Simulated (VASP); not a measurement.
# LiPb (R-3m) in VASP: notebook

The runs below take LiPb through single point, with PBEsol.

Program: VASP 6.6.1. These are calculated values, not measurements. Logs are shortened: lines on timing, memory, paths and dates and some standing lists are left out, and cuts for length are marked.

### 1 The cell of the first run

Symmetry: R-3m, No. 166, trigonal system. Conventional cell: a = 4.987 Å, b = 4.987 Å, c = 6.157 Å, α = 90.00°, β = 90.00°, γ = 120.00°. Within 4.0 Å of Li (site symmetry -3m) lie 8 Pb at 3.06 to 3.08 Å and 6 Li at 3.54 Å. Pb (site symmetry -3m) has 8 Li at 3.06 to 3.08 Å and 6 Pb at 3.54 Å within 4.0 Å.

### 2 Single point, PBEsol (strain -0.0050 x Voigt [0, 0, 1, 0, 0, 0])

INCAR

```
SYSTEM = LiPb
ALGO = Normal ; EDIFF = 1E-6
ENCUT = 520 ; GGA = PS
ISIF = 2 ; ISMEAR = 0
LASPH = .True. ; LCHARG = .False.
LREAL = .False. ; LWAVE = .False.
NBANDS = 16 ; NELM = 100
PREC = Accurate ; SIGMA = 0.15
```

KPOINTS

```
k-points
0
Gamma
  12 12 12
  0 0 0
```

POSCAR

```
LiPb
1.0
    2.4935002839      1.4396230601      2.0523566500
   -2.4935002839      1.4396230601      2.0523566500
    0.0000000000     -2.8792461203      2.0523566500
Li Pb
1 1
Direct
    0.5000000000      0.5000000000      0.5000000000
    0.0000000000      0.0000000000      0.0000000000
```

Potentials or basis: VASP PAW PBE potentials, release 64 (Li_sv, Pb_d).

Started as:

```console
> cat potpaw_PBE.64/Li_sv/POTCAR potpaw_PBE.64/Pb_d/POTCAR > POTCAR
> mpirun -np 1 vasp_std > vasp.out
```

OUTCAR:

```text
SYSTEM = LiPb
   EDIFF = 1E-6
   ENCUT = 520
   GGA = PS
   ISIF = 2
   ISMEAR = 0
   LASPH = .True.
   LREAL = .False.
   NELM = 100
   PREC = Accurate

 ion  position               nearest neighbor table
   1  0.500  0.500  0.500-   2 3.06   2 3.06   2 3.06   2 3.06   2 3.06   2 3.06   2 3.08   2 3.08

   2  0.000  0.000  0.000-   1 3.06   1 3.06   1 3.06   1 3.06   1 3.06   1 3.06   1 3.08   1 3.08

  LATTYP: Found a trigonal (rhomboedric) cell.
 ALAT       =     3.5358487015
 COS(alpha) =     0.0053701403

  Lattice vectors:

 A1 = (   2.4935002839,   1.4396230601,   2.0523566500)
 A2 = (  -2.4935002839,   1.4396230601,   2.0523566500)
 A3 = (   0.0000000000,  -2.8792461203,   2.0523566500)

Analysis of symmetry for initial positions (statically):
=====================================================================
 Subroutine PRICEL returns:
 Original cell was already a primitive cell.

 Routine SETGRP: Setting up the symmetry group for a
 trigonal (rhombohedral) supercell.

 Subroutine GETGRP returns: Found 12 space group operations
 (whereof 12 operations were pure point group operations)
 out of a pool of 12 trial point group operations.

The static configuration has the point symmetry D_3d.

Analysis of symmetry for dynamics (positions and initial velocities):
=====================================================================
 Subroutine PRICEL returns:
 Original cell was already a primitive cell.

 Routine SETGRP: Setting up the symmetry group for a
 trigonal (rhombohedral) supercell.

 Subroutine GETGRP returns: Found 12 space group operations
 (whereof 12 operations were pure point group operations)
 out of a pool of 12 trial point group operations.

The dynamic configuration has the point symmetry D_3d.

 Subroutine INISYM returns: Found 12 space group operations
 (whereof 12 operations are pure point group operations),
 and found     1 'primitive' translations

----------------------------------------------------------------------------------------

                                     Primitive cell

  volume of cell :      44.2041

  direct lattice vectors                    reciprocal lattice vectors
     2.493500284  1.439623060  2.052356650     0.200521333  0.115771045  0.162414916
    -2.493500284  1.439623060  2.052356650    -0.200521333  0.115771045  0.162414916
     0.000000000 -2.879246120  2.052356650     0.000000000 -0.231542091  0.162414916
[... 83 lines left out ...]
   NELM   =    100;   NELMIN=  2; NELMDL= -5     # of ELM steps
   EDIFF  = 0.1E-05   stopping-criterion for ELM
   LREAL  =      F    real-space projection
   EDIFFG = 0.1E-04   stopping-criterion for IOM
   NSW    =      0    number of steps for IOM
   IBRION =     -1    ionic relax: 0-MD 1-quasi-New 2-CG
   NFREE  =      0    steps in history (QN), initial steepest desc. (CG)
   ISIF   =      2    stress and relaxation
   ISYM   =      2    0-nonsym 1-usesym 2-fastsym
   POTIM  = 0.5000    time-step for ionic-motion
   TEBEG  =    0.0;   TEEND  =   0.0 temperature during run
   PSTRESS=    0.0 pullay stress
   NELECT =      17.0000    total number of electrons
   NUPDOWN=      -1.0000    fix difference up-down
   EMIN   =  10.00;   EMAX   =-10.00  energy-range for DOS
   EFERMI =   0.00;   METHOD = LEGACY
   ISMEAR =     0;   SIGMA  =   0.15  broadening in eV -4-tet -1-fermi 0-gaus
   EFERMI_NEDOS =   21; number of points for ismear=-14 and -15
   IALGO  =     38    algorithm
   IMIX   =      4    mixing-type and parameters
     AMIX     =   0.40;   BMIX     =  1.00
     AMIX_MAG =   1.60;   BMIX_MAG =  1.00
  volume/ion in A,a.u.               =      22.10       149.15
  Fermi-wavevector in a.u.,A,eV,Ry     =   1.190521  2.249758 19.284083  1.417340
  Thomas-Fermi vector in A             =   2.326604
   LORBIT       =      0    0 simple, 1 ext, 2 COOP (PROOUT), +10 PAW based schemes
   GGA     = PS    functional components
   LHFCALC =     F    Hartree Fock is set to
   AEXX    =    0.0000 exact exchange contribution
   IVDW    =     0    specifies the selected vdW correction
   LEPSILON=     F    determine dielectric tensor
   LRPA    =     F    only Hartree local field effects (RPA)
 non-spin polarized calculation
 Gauss-broadening in eV      SIGMA  =   0.15
  energy-cutoff  :      520.00
  volume of cell :       44.20
 maximum number of plane-waves:      1211
 NGX is ok and might be reduce to    28
   NGX = 13   NGY = 13   NGZ = 13

 number of electron      17.0000014 magnetization

 Free energy of the ion-electron system (eV)
  ---------------------------------------------------
  ext. energy  EPLUGINS =         0.00000000
  ---------------------------------------------------
  free energy    TOTEN  =        -6.54763915 eV

  energy without entropy =       -6.53823373  energy(sigma->0) =       -6.54293644

 E-fermi :   5.4608     XC(G=0):  -9.5769

 val. band max:        5.4343470266   @ k =   0.1667  -0.0000  -0.0000
 cond. band min:       5.4611973106   @ k =   0.5000   0.2500  -0.0000
 fundamental gap:      0.0268502841
 Fermi energy:         5.4607805196

 k-point     1 :       0.0000    0.0000    0.0000
  band No.  band energies     occupation
      1     -40.5609      2.00000
      2     -11.3810      2.00000
      3     -11.3810      2.00000
      4     -11.1334      2.00000
      5     -11.1334      2.00000
      6     -11.1320      2.00000
[... 433 lines left out ...]
      3     -11.2313      2.00000
      4     -11.2034      2.00000
      5     -11.1503      2.00000
      6     -11.1453      2.00000
[... 8 lines left out ...]
     15      16.2197      0.00000
     16      17.5399      0.00000

 [... further k-points ...]

------------------------ aborting loop because EDIFF is reached ----------------------------------------

  FORCE on cell =-STRESS in cart. coord.  units (eV):
  Direction    XX          YY          ZZ          XY          YZ          ZX
  --------------------------------------------------------------------------------------
  -------------------------------------------------------------------------------------
  Total       -0.1633113     -0.1633113     -0.2460366      0.0000000      0.0000000      0.0000000
  in kB       -5.9192198     -5.9192198     -8.9175993      0.0000000      0.0000000      0.0000000
  external PRESSURE =      -6.9186796 kB  Pullay stress =       0.0000000 kB

 VOLUME and BASIS-vectors are now :
 -----------------------------------------------------------------------------
  energy-cutoff  :      520.00
  volume of cell :       44.20
      direct lattice vectors                 reciprocal lattice vectors
     2.493500284  1.439623060  2.052356650     0.200521333  0.115771045  0.162414916
    -2.493500284  1.439623060  2.052356650    -0.200521333  0.115771045  0.162414916
     0.000000000 -2.879246120  2.052356650     0.000000000 -0.231542091  0.162414916

 POSITION                                       TOTAL-FORCE (eV/Angst)
 -----------------------------------------------------------------------------------
      0.00000     -0.00000      3.07853        -0.000000     -0.000000     -0.000000
      0.00000      0.00000      0.00000         0.000000      0.000000      0.000000
 -----------------------------------------------------------------------------------
    total drift:                               -0.000000     -0.000000      0.000000

  FREE ENERGIE OF THE ION-ELECTRON SYSTEM (eV)
  ---------------------------------------------------
  free  energy   TOTEN  =        -6.5476391523 eV

  energy  without entropy=       -6.5382337255  energy(sigma->0) =       -6.54293644
```

Wall time 61 s (1 thread of AMD EPYC 9R45 (Zen 5), shared host); peak memory 0.22 GiB.

Results:

```
Free energy            : -6.5476 eV
Band gap on the k mesh : zero (an odd number of electrons rules out a gap without spin polarisation)
```

Caveat: the cell differs from its parent crystal (strain -0.0050 x Voigt [0, 0, 1, 0, 0, 0]); the cutoff is under 1.25 times the usual one of these potentials, so pressure, stress and relaxed cells hold a basis-set (Pulay) error; the PAW data sets were made with another functional, which shifts forces and pressure a little; spin-orbit coupling is left out, which moves the levels of the heavy elements.

### 3 Single point, PBEsol (strain +0.0050 x Voigt [0, 0, 1, 0, 0, 0])

INCAR

```
SYSTEM = LiPb
PREC = Accurate
ENCUT = 520
EDIFF = 1E-7
ISMEAR = 0
SIGMA = 0.15
LREAL = .False.
LASPH = .True.
NELM = 100
ALGO = Fast
ISIF = 2
LWAVE = .False.
LCHARG = .False.
GGA = PS
NBANDS = 16
```

KPOINTS

```
regular mesh
0
Gamma
  12 12 12
  0 0 0
```

POSCAR

```
LiPb
1.0
    2.4935002839      1.4396230601      2.0729833500
   -2.4935002839      1.4396230601      2.0729833500
    0.0000000000     -2.8792461203      2.0729833500
Li Pb
1 1
Direct
    0.5000000000      0.5000000000      0.5000000000
    0.0000000000      0.0000000000      0.0000000000
```

Potentials or basis: VASP PAW PBE potentials, release 64 (Li_sv, Pb_d).

Started as:

```console
> cat potpaw_PBE.64/Li_sv/POTCAR potpaw_PBE.64/Pb_d/POTCAR > POTCAR
> mpirun -np 1 vasp_std > vasp.out
```

It took 1.9 min on 1 thread of AMD EPYC 9R45 (Zen 5), shared host; peak memory 0.22 GiB.

The run converged. Its results:

| Quantity | Value |
| --- | --- |
| Free energy | -6.5447 eV |
| Band gap on the k mesh | zero (an odd number of electrons rules out a gap without spin polarisation) |

Levels at points of the mesh, in eV from the Fermi level:
```tsv
k point	band 7	band 8	band 9	band 10	band 11	band 12
(0.00, 0.00, 0.00)	-10.49	2.20	2.20	2.33	5.36	6.40
(0.50, 0.00, 0.00)	-9.00	-3.96	4.49	4.56	5.86	7.23
(0.50, 0.50, 0.00)	-7.34	-2.80	-2.71	2.25	6.33	8.33
(0.50, 0.50, 0.50)	-5.82	-0.70	-0.56	-0.56	2.40	2.54
```

Caveat: the cell differs from its parent crystal (strain +0.0050 x Voigt [0, 0, 1, 0, 0, 0]); the cutoff is under 1.25 times the usual one of these potentials, so pressure, stress and relaxed cells hold a basis-set (Pulay) error; the PAW data sets were made with another functional, which shifts forces and pressure a little; spin-orbit coupling is left out, which moves the levels of the heavy elements.

(Continued in part 2 of 2.)
